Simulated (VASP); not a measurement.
# BaZrAs (P-6m2) in VASP: further runs

The runs below take BaZrAs through single point, with PBE.

Everything below comes from runs of VASP 6.6.1. Logs are shortened: lines on timing, memory, paths and dates and some standing lists are left out, and cuts for length are marked.

## (1) The cell of the first run

It takes space group P-6m2 (No. 187, hexagonal). Conventional cell: a = 4.679 Å, b = 4.679 Å, c = 5.284 Å, α = 90.00°, β = 90.00°, γ = 120.00°. Around Ba (site symmetry -6m2) lie 6 As at 3.78 Å and 6 Zr at 3.78 Å. As (site symmetry -6m2) is surrounded by 3 Zr at 2.70 Å. Around Zr (site symmetry -6m2) lie 3 As at 2.70 Å.

The cell comes from a database or a generator and needn't be the stable form of this composition.

## (2) Single point, PBE (Pd replaced by Zr, lengths x 1.046, strained and moved within the space group)

The input, INCAR:

```
PREC = Accurate
ENCUT = 520
EDIFF = 1E-7
ISMEAR = 0
SIGMA = 0.1
LREAL = F
LASPH = T
NELM = 100
ALGO = Normal
ISIF = 2
LWAVE = F
LCHARG = F
GGA = PE
NBANDS = 20
```

The input, KPOINTS:

```
Automatic mesh
0
Gamma
  12 12 8
```

The input, POSCAR:

```
BaZrAs
1.0
    4.6793820326      0.0000000000      0.0000000000
   -2.3396910163      4.0524637143      0.0000000000
    0.0000000000      0.0000000000      5.2843491231
Ba As Zr
1 1 1
Direct
    0.0000000000      0.0000000000      0.0000000000
    0.6666666700      0.3333333300      0.5000000000
    0.3333333300      0.6666666700      0.5000000000
```

Potentials or basis: VASP PAW PBE potentials, release 64 (Ba_sv, As, Zr_sv).

Run with:

```console
$ cat potpaw_PBE.64/Ba_sv/POTCAR potpaw_PBE.64/As/POTCAR potpaw_PBE.64/Zr_sv/POTCAR > POTCAR
$ mpirun -np 1 vasp_std > vasp.out
```

OUTCAR:

```text
PREC = Accurate
   ENCUT = 520
   EDIFF = 1E-7
   ISMEAR = 0
   LREAL = F
   LASPH = T
   NELM = 100
   ISIF = 2
   GGA = PE

 ion  position               nearest neighbor table
   1  0.000  0.000  0.000-   2 3.78   3 3.78   2 3.78   3 3.78   2 3.78   2 3.78   3 3.78   3 3.78
                             2 3.78   2 3.78   3 3.78   3 3.78
   2  0.667  0.333  0.500-   3 2.70   3 2.70   3 2.70   1 3.78   1 3.78   1 3.78   1 3.78   1 3.78
                             1 3.78
   3  0.333  0.667  0.500-   2 2.70   2 2.70   2 2.70   1 3.78   1 3.78   1 3.78   1 3.78   1 3.78
                             1 3.78

  LATTYP: Found a hexagonal cell.
 ALAT       =     4.6793820326
 C/A-ratio  =     1.1292835435

  Lattice vectors:

 A1 = (   4.6793820326,   0.0000000000,   0.0000000000)
 A2 = (  -2.3396910163,   4.0524637143,   0.0000000000)
 A3 = (   0.0000000000,   0.0000000000,   5.2843491231)

Analysis of symmetry for initial positions (statically):
=====================================================================
 Subroutine PRICEL returns:
 Original cell was already a primitive cell.

 Routine SETGRP: Setting up the symmetry group for a
 hexagonal supercell.

 Subroutine GETGRP returns: Found 12 space group operations
 (whereof 12 operations were pure point group operations)
 out of a pool of 24 trial point group operations.

The static configuration has the point symmetry D_3h.

Analysis of symmetry for dynamics (positions and initial velocities):
=====================================================================
 Subroutine PRICEL returns:
 Original cell was already a primitive cell.

 Routine SETGRP: Setting up the symmetry group for a
 hexagonal supercell.

 Subroutine GETGRP returns: Found 12 space group operations
 (whereof 12 operations were pure point group operations)
 out of a pool of 24 trial point group operations.

The dynamic configuration has the point symmetry D_3h.

 Subroutine INISYM returns: Found 12 space group operations
 (whereof 12 operations are pure point group operations),
 and found     1 'primitive' translations

----------------------------------------------------------------------------------------

                                     Primitive cell

  volume of cell :     100.2072

  direct lattice vectors                    reciprocal lattice vectors
     4.679382033  0.000000000  0.000000000     0.213703432  0.123381734  0.000000000
    -2.339691016  4.052463714  0.000000000     0.000000000  0.246763468  0.000000000
     0.000000000  0.000000000  5.284349123     0.000000000  0.000000000  0.189238064

  length of vectors
     4.679382033  4.679382033  5.284349123     0.246763468  0.246763468  0.189238064

  position of ions in fractional coordinates (direct lattice)
     0.000000000  0.000000000  0.000000000
     0.666666670  0.333333330  0.500000000
     0.333333330  0.666666670  0.500000000

  ion indices of the primitive-cell ions
   primitive index   ion index
                 1           1
                 2           2
                 3           3

----------------------------------------------------------------------------------------

 KPOINTS: Automatic mesh

Automatic generation of k-mesh.
 Grid dimensions read from file:
 generate k-points for:   12   12    8

 Generating k-lattice:

  Cartesian coordinates                     Fractional coordinates (reciprocal lattice)
     0.017808619  0.010281811  0.000000000     0.083333333 -0.000000000  0.000000000
     0.000000000  0.020563622  0.000000000     0.000000000  0.083333333  0.000000000
     0.000000000  0.000000000  0.023654758     0.000000000  0.000000000  0.125000000

  Length of vectors
     0.020563622  0.020563622  0.023654758

  Shift w.r.t. Gamma in fractional coordinates (k-lattice)
     0.000000000  0.000000000  0.000000000

 Subroutine IBZKPT returns following result:
 ===========================================

 Found     95 irreducible k-points:

 Following reciprocal coordinates:
            Coordinates               Weight
  0.000000  0.000000  0.000000      1.000000
  0.083333 -0.000000  0.000000      6.000000
  0.166667 -0.000000  0.000000      6.000000
  0.250000 -0.000000  0.000000      6.000000
  0.333333  0.000000  0.000000      6.000000
  0.416667 -0.000000  0.000000      6.000000
[... 16 lines left out ...]
  0.250000 -0.000000  0.125000     12.000000
  0.333333  0.000000  0.125000     12.000000
 [... further k-points ...]
   k-points           NKPTS =     95   k-points in BZ     NKDIM =     95   number of bands    NBANDS=     20
   number of dos      NEDOS =    301   number of ions     NIONS =      3
   total plane-waves  NPLWV =  51840
   dimension x,y,z NGX =    36 NGY =   36 NGZ =   40
   dimension x,y,z NGXF=    72 NGYF=   72 NGZF=   80
   ions per type =               1   1   1
   NGX,Y,Z   is equivalent  to a cutoff of  12.79, 12.79, 12.58 a.u.
   NGXF,Y,Z  is equivalent  to a cutoff of  25.58, 25.58, 25.17 a.u.
 SYSTEM =  unknown system
   PREC   = accura    normal or accurate (medium, high low for compatibility)
   ISTART =      0    job   : 0-new  1-cont  2-samecut
   ICHARG =      2    charge: 1-file 2-atom 10-const
   ISPIN  =      1    spin polarized calculation?
   LNONCOLLINEAR =      F non collinear calculations
   LSORBIT =      F    spin-orbit coupling
   LASPH  =      T    aspherical Exc in radial PAW
   ENCUT  =  520.0 eV  38.22 Ry    6.18 a.u.   8.70  8.70  9.83*2*pi/ulx,y,z
   NELM   =    100;   NELMIN=  2; NELMDL= -5     # of ELM steps
   EDIFF  = 0.1E-06   stopping-criterion for ELM
   LREAL  =      F    real-space projection
   EDIFFG = 0.1E-05   stopping-criterion for IOM
   NSW    =      0    number of steps for IOM
   IBRION =     -1    ionic relax: 0-MD 1-quasi-New 2-CG
   NFREE  =      0    steps in history (QN), initial steepest desc. (CG)
   ISIF   =      2    stress and relaxation
   ISYM   =      2    0-nonsym 1-usesym 2-fastsym
   POTIM  = 0.5000    time-step for ionic-motion
   TEBEG  =    0.0;   TEEND  =   0.0 temperature during run
   PSTRESS=    0.0 pullay stress
   NELECT =      27.0000    total number of electrons
   NUPDOWN=      -1.0000    fix difference up-down
   EMIN   =  10.00;   EMAX   =-10.00  energy-range for DOS
   EFERMI =   0.00;   METHOD = LEGACY
   ISMEAR =     0;   SIGMA  =   0.10  broadening in eV -4-tet -1-fermi 0-gaus
   EFERMI_NEDOS =   21; number of points for ismear=-14 and -15
   IALGO  =     38    algorithm
   IMIX   =      4    mixing-type and parameters
     AMIX     =   0.40;   BMIX     =  1.00
     AMIX_MAG =   1.60;   BMIX_MAG =  1.00
  volume/ion in A,a.u.               =      33.40       225.41
  Fermi-wavevector in a.u.,A,eV,Ry     =   1.057377  1.998152 15.211930  1.118045
  Thomas-Fermi vector in A             =   2.192647
   LORBIT       =      0    0 simple, 1 ext, 2 COOP (PROOUT), +10 PAW based schemes
   GGA     = PE    functional components
   LHFCALC =     F    Hartree Fock is set to
   AEXX    =    0.0000 exact exchange contribution
   IVDW    =     0    specifies the selected vdW correction
   LEPSILON=     F    determine dielectric tensor
   LRPA    =     F    only Hartree local field effects (RPA)
 non-spin polarized calculation
 Gauss-broadening in eV      SIGMA  =   0.10
  energy-cutoff  :      520.00
  volume of cell :      100.21
 maximum number of plane-waves:      2728
 NGX is ok and might be reduce to    36
   NGX = 17   NGY = 17   NGZ = 19

 number of electron      27.0000001 magnetization

 Free energy of the ion-electron system (eV)
  ---------------------------------------------------
  ext. energy  EPLUGINS =         0.00000000
  ---------------------------------------------------
  free energy    TOTEN  =       -16.21192371 eV

  energy without entropy =      -16.18570547  energy(sigma->0) =      -16.19881459

 E-fermi :   4.3940     XC(G=0):  -9.0397

 val. band max:        4.3931055512   @ k =   0.3333   0.3333   0.3750
 cond. band min:       4.4056507844   @ k =   0.0000   0.0000   0.3750
 fundamental gap:      0.0125452332
 Fermi energy:         4.3940132832

 k-point     1 :       0.0000    0.0000    0.0000
  band No.  band energies     occupation
      1     -45.1023      2.00000
      2     -23.9690      2.00000
      3     -23.1624      2.00000
      4     -23.1624      2.00000
      5     -23.1400      2.00000
      6      -9.2519      2.00000
[... 12 lines left out ...]
     19       7.5089      0.00000
     20       7.8387      0.00000

 k-point     2 :       0.0833   -0.0000    0.0000
  band No.  band energies     occupation
      1     -45.1022      2.00000
      2     -23.9684      2.00000
      3     -23.1638      2.00000
      4     -23.1628      2.00000
      5     -23.1398      2.00000
      6      -9.2498      2.00000
[... 12 lines left out ...]
     19       7.4520      0.00000
     20       7.9316      0.00000

 k-point     3 :       0.1667   -0.0000    0.0000
  band No.  band energies     occupation
      1     -45.1021      2.00000
      2     -23.9666      2.00000
      3     -23.1678      2.00000
      4     -23.1641      2.00000
      5     -23.1393      2.00000
      6      -9.2440      2.00000
[... 12 lines left out ...]
     19       7.0939      0.00000
     20       8.1724      0.00000

 k-point     4 :       0.2500   -0.0000    0.0000
  band No.  band energies     occupation
      1     -45.1019      2.00000
      2     -23.9642      2.00000
      3     -23.1731      2.00000
      4     -23.1658      2.00000
      5     -23.1387      2.00000
      6      -9.2360      2.00000
[... 12 lines left out ...]
     19       6.8658      0.00000
     20       8.1464      0.00000

 k-point     5 :       0.3333    0.0000    0.0000
  band No.  band energies     occupation
      1     -45.1017      2.00000
      2     -23.9618      2.00000
      3     -23.1784      2.00000
      4     -23.1675      2.00000
      5     -23.1381      2.00000
      6      -9.2947      2.00000
[... 12 lines left out ...]
     19       7.4988      0.00000
     20       8.2212      0.00000
[... 353 lines left out ...]
      6      -9.2801      2.00000
[... 12 lines left out ...]
     19       7.3756      0.00000
     20       8.1653      0.00000

 k-point    22 :       0.1667   -0.0000    0.1250
  band No.  band energies     occupation
      1     -45.1021      2.00000
      2     -23.9675      2.00000
      3     -23.1681      2.00000
      4     -23.1641      2.00000
      5     -23.1379      2.00000
      6      -9.2714      2.00000
[... 12 lines left out ...]
     19       7.0737      0.00000
     20       8.2925      0.00000

 k-point    23 :       0.2500   -0.0000    0.1250
  band No.  band energies     occupation
      1     -45.1019      2.00000
      2     -23.9645      2.00000
      3     -23.1737      2.00000
      4     -23.1658      2.00000
      5     -23.1377      2.00000
      6      -9.2624      2.00000
[... 12 lines left out ...]
     19       6.9106      0.00000
     20       8.1323      0.00000

 k-point    24 :       0.3333    0.0000    0.1250
  band No.  band energies     occupation
      1     -45.1017      2.00000
      2     -23.9615      2.00000
      3     -23.1792      2.00000
      4     -23.1675      2.00000
      5     -23.1376      2.00000
      6      -9.2916      2.00000
[... 12 lines left out ...]
     19       7.4821      0.00000
     20       7.9729      0.00000

 [... further k-points ...]
[... 5 lines left out ...]
  --------------------------------------------------------------------------------------
  -------------------------------------------------------------------------------------
  Total       -1.0490917     -1.0490917     -0.3896973      0.0000000      0.0000000      0.0000000
  in kB      -16.7735464    -16.7735464     -6.2307282      0.0000000      0.0000000      0.0000000
  external PRESSURE =     -13.2592737 kB  Pullay stress =       0.0000000 kB

 VOLUME and BASIS-vectors are now :
 -----------------------------------------------------------------------------
  energy-cutoff  :      520.00
  volume of cell :      100.21
      direct lattice vectors                 reciprocal lattice vectors
     4.679382033  0.000000000  0.000000000     0.213703432  0.123381734  0.000000000
    -2.339691016  4.052463714  0.000000000     0.000000000  0.246763468  0.000000000
     0.000000000  0.000000000  5.284349123     0.000000000  0.000000000  0.189238064

 POSITION                                       TOTAL-FORCE (eV/Angst)
 -----------------------------------------------------------------------------------
      0.00000      0.00000      0.00000         0.000000      0.000000      0.000000
      2.33969      1.35082      2.64217         0.000000      0.000000      0.000000
     -0.00000      2.70164      2.64217        -0.000000     -0.000000      0.000000
 -----------------------------------------------------------------------------------
    total drift:                                0.000041     -0.000024      0.000000

  FREE ENERGIE OF THE ION-ELECTRON SYSTEM (eV)
  ---------------------------------------------------
  free  energy   TOTEN  =       -16.2119237105 eV

  energy  without entropy=      -16.1857054720  energy(sigma->0) =      -16.19881459
```

Wall time 2.5 min (1 thread of Intel Xeon Platinum 8259CL at 2.50GHz (Skylake/Cascade Lake), shared host); peak memory 0.38 GiB.

What came out:

```
Free energy            : -16.2119 eV
Pressure               : -1.3 GPa
Band gap on the k mesh : none (metal or under the smearing width)
```

Levels at points of the mesh, in eV from the Fermi level:
```
           k point  band 9  band 10  band 11  band 12  band 13  band 14  band 15  band 16  band 17  band 18
(0.00, 0.00, 0.00)  -11.04    -3.22    -3.22    -1.85    -1.78     0.34     0.42     0.42     1.90     1.90
(0.50, 0.00, 0.00)  -10.48    -4.10    -2.71    -2.21    -1.03    -0.20    -0.06     1.36     1.45     1.77
(0.00, 0.00, 0.50)  -10.71    -3.36    -3.30    -3.30    -0.06    -0.06     0.67     1.42     1.87     2.59
(0.50, 0.00, 0.50)  -10.56    -3.66    -2.94    -2.39    -0.17     0.22     0.38     0.58     0.72     1.24
```

## (3) Single point, PBE (Pd replaced by Zr, lengths x 1.046, strained and moved within the space group)

The input, INCAR:

```
ALGO = Normal ; EDIFF = 1E-6
ENCUT = 520 ; GGA = PE
ISIF = 2 ; ISMEAR = 0
LASPH = True ; LCHARG = False
LREAL = False ; LWAVE = False
NBANDS = 20 ; NELM = 100
PREC = Accurate ; SIGMA = 0.1
```

The input, KPOINTS:

```
k-points
0
Gamma
  6 6 4
```

POSCAR is that of step 2.

Potentials or basis: VASP PAW PBE potentials, release 64 (Ba_sv, As, Zr_sv).

Run with:

```console
$ cat potpaw_PBE.64/Ba_sv/POTCAR potpaw_PBE.64/As/POTCAR potpaw_PBE.64/Zr_sv/POTCAR > POTCAR
$ mpirun -np 1 vasp_std > vasp.out
```

Run time: 34 s. Hardware: 1 thread of Intel Xeon Platinum 8259CL at 2.50GHz (Skylake/Cascade Lake), shared host; peak memory 0.24 GiB.

Results (log left out):

```yaml
Free_energy: -16.2113 eV
Pressure: -1.3 GPa
Band_gap_on_the_k_mesh: none (metal or under the smearing width)
```

Stress tensor (GPa, compression positive):
```
-1.60  0.00  0.00
 0.00 -1.60  0.00
 0.00  0.00 -0.72
```

Levels at points of the mesh, in eV from the Fermi level:
```csv
k point,band 9,band 10,band 11,band 12,band 13,band 14,band 15,band 16,band 17,band 18
"(0.00, 0.00, 0.00)",-11.00,-3.18,-3.18,-1.86,-1.76,0.37,0.43,0.43,1.90,1.90
"(0.50, 0.00, 0.00)",-10.44,-4.06,-2.69,-2.17,-1.03,-0.19,-0.03,1.40,1.47,1.76
"(0.00, 0.00, 0.50)",-10.67,-3.35,-3.26,-3.26,-0.05,-0.05,0.66,1.42,1.91,2.61
"(0.50, 0.00, 0.50)",-10.52,-3.62,-2.93,-2.35,-0.15,0.21,0.40,0.60,0.75,1.25
```

The run has no spin-orbit coupling, so splittings on Ba are missing.
